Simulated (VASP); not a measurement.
# LaMgGa (P-62m) in VASP: relaxation of the atoms with r2SCAN

Aim: the relaxation of the atoms of LaMgGa with r2SCAN.

All numbers are computed with VASP 6.6.1; they aren't measurements. Logs are shortened: lines on timing, memory, paths and dates and some standing lists are left out, and cuts for length are marked.

### Step 1. The cell of the first run

It takes space group P-62m (No. 189, hexagonal). The conventional cell has a = 7.736 Å, b = 7.736 Å, c = 4.716 Å, α = 90.00°, β = 90.00°, γ = 120.00°. La (site symmetry m2m) has 6 Ga at 3.27 to 4.46 Å and 6 Mg at 3.51 to 3.69 Å and 4 La at 4.00 Å within 4.5 Å. Within 4.0 Å of Mg (site symmetry m2m) lie 4 Ga at 3.00 Å and 2 Mg at 3.22 Å and 6 La at 3.51 to 3.69 Å. Within 4.0 Å of Ga (site symmetry -6) lie 3 Mg at 3.00 Å and 6 La at 3.30 Å. Ga (site symmetry -62m) has 6 Mg at 3.00 Å and 3 La at 3.27 Å within 4.0 Å.

### Step 2. Relaxation of the atoms, r2SCAN

Input file POSCAR:

```
LaMgGa
1.0
    7.7357106400      0.0000000000      0.0000000000
   -3.8678553200      6.6993219300      0.0000000000
    0.0000000000      0.0000000000      4.7164487000
La Mg Ga
3 3 3
Direct
    0.5770489500      0.0000000000      0.0000000000
    0.4229510500      0.4229510500      0.0000000000
    0.0000000000      0.5770489500      0.0000000000
    0.2405737400      0.0000000000      0.5000000000
    0.7594262600      0.7594262600      0.5000000000
    0.0000000000      0.2405737400      0.5000000000
    0.3333333300      0.6666666700      0.5000000000
    0.6666666700      0.3333333300      0.5000000000
    0.0000000000      0.0000000000      0.0000000000
```

Input file INCAR.step1:

```
SYSTEM = LaMgGa
PREC = Accurate
ENCUT = 520
ISMEAR = -1
SIGMA = 0.1
LREAL = .FALSE.
LASPH = .TRUE.
NELM = 60
GGA = PE
ALGO = Normal
EDIFF = 1E-4
LWAVE = .TRUE.
LCHARG = .FALSE.
KPAR = 4
```

Input file INCAR.step2:

```
SYSTEM = LaMgGa
PREC = Accurate
ENCUT = 520
EDIFF = 1E-6
ISMEAR = -1
SIGMA = 0.1
LREAL = .FALSE.
LASPH = .TRUE.
NELM = 60
ALGO = Normal
ISIF = 2
LWAVE = .FALSE.
LCHARG = .FALSE.
METAGGA = R2SCAN
LMIXTAU = .TRUE.
IBRION = 2
NSW = 50
EDIFFG = -0.01
ISTART = 1
KPAR = 4
```

Input file KPOINTS:

```
Automatic mesh
0
G
  5 5 7
  0 0 0
```

Potentials or basis: VASP PAW PBE potentials, release 64 (La, Mg, Ga_d).

The run is started by

```console
> cat potpaw_PBE.64/La/POTCAR potpaw_PBE.64/Mg/POTCAR potpaw_PBE.64/Ga_d/POTCAR > POTCAR
> cp INCAR.step1 INCAR
> mpirun -np 4 vasp_std > vasp.out
> cp INCAR.step2 INCAR
> mpirun -np 4 vasp_std > vasp.out
```

OUTCAR:

```text
SYSTEM = LaMgGa
   PREC = Accurate
   ENCUT = 520
   EDIFF = 1E-6
   ISMEAR = -1
   LREAL = .FALSE.
   LASPH = .TRUE.
   NELM = 60
   ISIF = 2
   METAGGA = R2SCAN
   IBRION = 2
   NSW = 50
   EDIFFG = -0.01
   ISTART = 1

 ion  position               nearest neighbor table
   1  0.577  0.000  0.000-   9 3.27   8 3.30   8 3.30   7 3.30   7 3.30   4 3.51   4 3.51
   2  0.423  0.423  0.000-   9 3.27   7 3.30   7 3.30   8 3.30   8 3.30   5 3.51   5 3.51
   3  0.000  0.577  0.000-   9 3.27   7 3.30   7 3.30   8 3.30   8 3.30   6 3.51   6 3.51
   4  0.241  0.000  0.500-   7 3.00   8 3.00   9 3.00   9 3.00   5 3.22   6 3.22   1 3.51   1 3.51

   5  0.759  0.759  0.500-   8 3.00   7 3.00   9 3.00   9 3.00   6 3.22   4 3.22   2 3.51   2 3.51

   6  0.000  0.241  0.500-   8 3.00   7 3.00   9 3.00   9 3.00   5 3.22   4 3.22   3 3.51   3 3.51

   7  0.333  0.667  0.500-   4 3.00   6 3.00   5 3.00   3 3.30   3 3.30   1 3.30   1 3.30   2 3.30
                             2 3.30
   8  0.667  0.333  0.500-   6 3.00   4 3.00   5 3.00   1 3.30   1 3.30   3 3.30   3 3.30   2 3.30
                             2 3.30
   9  0.000  0.000  0.000-   5 3.00   6 3.00   5 3.00   6 3.00   4 3.00   4 3.00   2 3.27   3 3.27
                             1 3.27

  LATTYP: Found a hexagonal cell.
 ALAT       =     7.7357106400
 C/A-ratio  =     0.6096981802

  Lattice vectors:

 A1 = (   7.7357106400,   0.0000000000,   0.0000000000)
 A2 = (  -3.8678553200,   6.6993219300,   0.0000000000)
 A3 = (   0.0000000000,   0.0000000000,   4.7164487000)

Analysis of symmetry for initial positions (statically):
=====================================================================
 Subroutine PRICEL returns:
 Original cell was already a primitive cell.

 Routine SETGRP: Setting up the symmetry group for a
 hexagonal supercell.

 Subroutine GETGRP returns: Found 12 space group operations
 (whereof 12 operations were pure point group operations)
 out of a pool of 24 trial point group operations.

The static configuration has the point symmetry D_3h.

Analysis of symmetry for dynamics (positions and initial velocities):
=====================================================================
 Subroutine PRICEL returns:
 Original cell was already a primitive cell.

 Routine SETGRP: Setting up the symmetry group for a
 hexagonal supercell.

 Subroutine GETGRP returns: Found 12 space group operations
 (whereof 12 operations were pure point group operations)
 out of a pool of 24 trial point group operations.

The dynamic configuration has the point symmetry D_3h.

 Subroutine INISYM returns: Found 12 space group operations
 (whereof 12 operations are pure point group operations),
 and found     1 'primitive' translations

----------------------------------------------------------------------------------------

                                     Primitive cell

  volume of cell :     244.4253

  direct lattice vectors                    reciprocal lattice vectors
     7.735710640  0.000000000  0.000000000     0.129270606  0.074634419  0.000000000
    -3.867855320  6.699321930  0.000000000     0.000000000  0.149268838  0.000000000
     0.000000000  0.000000000  4.716448700     0.000000000  0.000000000  0.212023932

  length of vectors
     7.735710640  7.735710640  4.716448700     0.149268838  0.149268838  0.212023932

  position of ions in fractional coordinates (direct lattice)
     0.577048950  0.000000000  0.000000000
     0.422951050  0.422951050  0.000000000
     0.000000000  0.577048950  0.000000000
     0.240573740  0.000000000  0.500000000
     0.759426260  0.759426260  0.500000000
     0.000000000  0.240573740  0.500000000
     0.333333330  0.666666670  0.500000000
     0.666666670  0.333333330  0.500000000
     0.000000000  0.000000000  0.000000000

  ion indices of the primitive-cell ions
   primitive index   ion index
                 1           1
                 2           2
                 3           3
                 4           4
                 5           5
                 6           6
                 7           7
                 8           8
                 9           9

----------------------------------------------------------------------------------------

 KPOINTS: Automatic mesh

Automatic generation of k-mesh.
 Grid dimensions read from file:
 generate k-points for:    5    5    7

 Generating k-lattice:

  Cartesian coordinates                     Fractional coordinates (reciprocal lattice)
     0.025854121  0.014926884  0.000000000     0.200000000  0.000000000  0.000000000
     0.000000000  0.029853768  0.000000000     0.000000000  0.200000000  0.000000000
     0.000000000  0.000000000  0.030289133     0.000000000  0.000000000  0.142857143

  Length of vectors
     0.029853768  0.029853768  0.030289133

  Shift w.r.t. Gamma in fractional coordinates (k-lattice)
     0.000000000  0.000000000  0.000000000

 Subroutine IBZKPT returns following result:
 ===========================================

 Found     20 irreducible k-points:

 Following reciprocal coordinates:
            Coordinates               Weight
  0.000000  0.000000  0.000000      1.000000
  0.200000  0.000000  0.000000      6.000000
  0.400000  0.000000  0.000000      6.000000
  0.200000  0.200000  0.000000      6.000000
  0.400000  0.200000  0.000000      6.000000
  0.000000  0.000000  0.142857      2.000000
[... 12 lines left out ...]
  0.200000  0.200000  0.428571     12.000000
  0.400000  0.200000  0.428571     12.000000
   k-points           NKPTS =     20   k-points in BZ     NKDIM =     20   number of bands    NBANDS=     46
   number of dos      NEDOS =    301   number of ions     NIONS =      9
   total plane-waves  NPLWV = 129600
   dimension x,y,z NGX =    60 NGY =   60 NGZ =   36
   dimension x,y,z NGXF=   120 NGYF=  120 NGZF=   72
   ions per type =               3   3   3
   NGX,Y,Z   is equivalent  to a cutoff of  12.89, 12.89, 12.69 a.u.
   NGXF,Y,Z  is equivalent  to a cutoff of  25.79, 25.79, 25.38 a.u.
 SYSTEM =  LaMgGa
   PREC   = accura    normal or accurate (medium, high low for compatibility)
   ISTART =      1    job   : 0-new  1-cont  2-samecut
   ICHARG =      0    charge: 1-file 2-atom 10-const
   ISPIN  =      1    spin polarized calculation?
   LNONCOLLINEAR =      F non collinear calculations
   LSORBIT =      F    spin-orbit coupling
   LASPH  =      T    aspherical Exc in radial PAW
   ENCUT  =  520.0 eV  38.22 Ry    6.18 a.u.  14.38 14.38  8.77*2*pi/ulx,y,z
   NELM   =     60;   NELMIN=  2; NELMDL=  0     # of ELM steps
   EDIFF  = 0.1E-05   stopping-criterion for ELM
   LREAL  =      F    real-space projection
   EDIFFG = -.1E-01   stopping-criterion for IOM
   NSW    =     50    number of steps for IOM
   IBRION =      2    ionic relax: 0-MD 1-quasi-New 2-CG
   NFREE  =      1    steps in history (QN), initial steepest desc. (CG)
   ISIF   =      2    stress and relaxation
   ISYM   =      2    0-nonsym 1-usesym 2-fastsym
   POTIM  = 0.5000    time-step for ionic-motion
   TEBEG  =    0.0;   TEEND  =   0.0 temperature during run
   PSTRESS=    0.0 pullay stress
   NELECT =      78.0000    total number of electrons
   NUPDOWN=      -1.0000    fix difference up-down
   EMIN   =  10.00;   EMAX   =-10.00  energy-range for DOS
   EFERMI =   0.00;   METHOD = LEGACY
   ISMEAR =    -1;   SIGMA  =   0.10  broadening in eV -4-tet -1-fermi 0-gaus
   EFERMI_NEDOS =   21; number of points for ismear=-14 and -15
   IALGO  =     38    algorithm
   IMIX   =      4    mixing-type and parameters
     AMIX     =   0.40;   BMIX     =  1.00
     AMIX_MAG =   1.60;   BMIX_MAG =  1.00
  volume/ion in A,a.u.               =      27.16       183.27
  Fermi-wavevector in a.u.,A,eV,Ry     =   1.118727  2.114088 17.028387  1.251551
  Thomas-Fermi vector in A             =   2.255361
   LORBIT       =      0    0 simple, 1 ext, 2 COOP (PROOUT), +10 PAW based schemes
   METAGGA = R2SCAN    functional components
   LHFCALC =     F    Hartree Fock is set to
   AEXX    =    0.0000 exact exchange contribution
   IVDW    =     0    specifies the selected vdW correction
   LEPSILON=     F    determine dielectric tensor
   LRPA    =     F    only Hartree local field effects (RPA)
 conjugate gradient relaxation of ions
 non-spin polarized calculation
  energy-cutoff  :      520.00
  volume of cell :      244.43
 maximum number of plane-waves:      6600
 NGX is ok and might be reduce to    60
   NGX = 29   NGY = 29   NGZ = 17

--------------------------------------- Ionic step        1  -------------------------------------------

 number of electron      77.9999997 magnetization

 Free energy of the ion-electron system (eV)
  ---------------------------------------------------
  ext. energy  EPLUGINS =         0.00000000
  ---------------------------------------------------
  free energy    TOTEN  =      -140.88216818 eV

  energy without entropy =     -140.78531642  energy(sigma->0) =     -140.83374230

------------------------ aborting loop because EDIFF is reached ----------------------------------------

  FORCE on cell =-STRESS in cart. coord.  units (eV):
  Direction    XX          YY          ZZ          XY          YZ          ZX
  --------------------------------------------------------------------------------------
  -------------------------------------------------------------------------------------
  Total       -4.4720114     -4.4720114     -4.8743996      0.0000000      0.0000000      0.0000000
  in kB      -29.3134752    -29.3134752    -31.9510791      0.0000000      0.0000000      0.0000000
  external PRESSURE =     -30.1926765 kB  Pullay stress =       0.0000000 kB
[... 71 lines left out ...]
  energy  without entropy=     -140.7857398377  energy(sigma->0) =     -140.83427362

--------------------------------------- Ionic step        3  -------------------------------------------

 number of electron      77.9999997 magnetization

 Free energy of the ion-electron system (eV)
  ---------------------------------------------------
  ext. energy  EPLUGINS =         0.00000000
  ---------------------------------------------------
  free energy    TOTEN  =      -140.88303724 eV

  energy without entropy =     -140.78551967  energy(sigma->0) =     -140.83427846

 E-fermi :   5.3758     XC(G=0): -10.1276

 val. band max:        5.3417765220   @ k =   0.2000   0.0000   0.0000
 cond. band min:       5.4421908552   @ k =   0.0000   0.0000   0.4286
 fundamental gap:      0.1004143333
 Fermi energy:         5.3757637192

 k-point     1 :       0.0000    0.0000    0.0000
  band No.  band energies     occupation
      1     -28.7738      2.00000
      2     -28.7266      2.00000
      3     -28.7266      2.00000
      4     -12.3010      2.00000
      5     -12.2176      2.00000
      6     -12.2176      2.00000
[... 1005 lines left out ...]
  FREE ENERGIE OF THE ION-ELECTRON SYSTEM (eV)
  ---------------------------------------------------
  free  energy   TOTEN  =      -140.8830372423 eV

  energy  without entropy=     -140.7855196694  energy(sigma->0) =     -140.83427846

 reached required accuracy - stopping structural energy minimisation
```

Wall time 14 min (4 MPI ranks of Intel Xeon 6975P-C (Granite Rapids), shared host); peak memory 0.53 GiB.

Results:

```
Free energy                  : -140.8830 eV
Energy gained by relaxing    : 0.1 meV/atom
Ionic steps                  : 3
Pressure after relaxing      : -2.9 GPa
Largest force after relaxing : 0.010 eV/Å
Band gap on the k mesh       : zero (bands 39 and 40 overlap by 0.13 eV)
```

Forces in eV/Å, atoms in the order of the input:
```
La   0.010  0.000  0.000
La  -0.005 -0.009  0.000
La  -0.005  0.009  0.000
Mg   0.009  0.000  0.000
Mg  -0.005 -0.008  0.000
Mg  -0.005  0.008  0.000
Ga   0.000  0.000  0.000
Ga   0.000  0.000  0.000
Ga   0.000  0.000  0.000
```

Stress tensor (GPa, compression positive):
```
-2.82  0.00  0.00
 0.00 -2.82  0.00
 0.00  0.00 -3.09
```

Step by step:
```tsv
step	energy change (eV)	largest force (eV/Å)	pressure (GPa)
1	0.0000	0.0320	-3.02
2	-0.0006	0.0218	-2.91
3	-0.0009	0.0098	-2.91
```

Final structure:
```
La Mg Ga
1.0
     7.73571    0.00000    0.00000
    -3.86786    6.69932    0.00000
     0.00000    0.00000    4.71645
La Mg Ga
3 3 3
Direct
  0.57773 0.00000 0.00000
  0.42227 0.42227 0.00000
  0.00000 0.57773 0.00000
  0.24082 0.00000 0.50000
  0.75918 0.75918 0.50000
  0.00000 0.24082 0.50000
  0.33333 0.66667 0.50000
  0.66667 0.33333 0.50000
  0.00000 0.00000 0.00000
```

Caveat: the PAW data sets were made with another functional, which shifts forces and pressure a little; spin-orbit coupling is left out, which moves the levels of the heavy elements.

The gap in the log of VASP goes by the Fermi energy; the results here count the filled bands.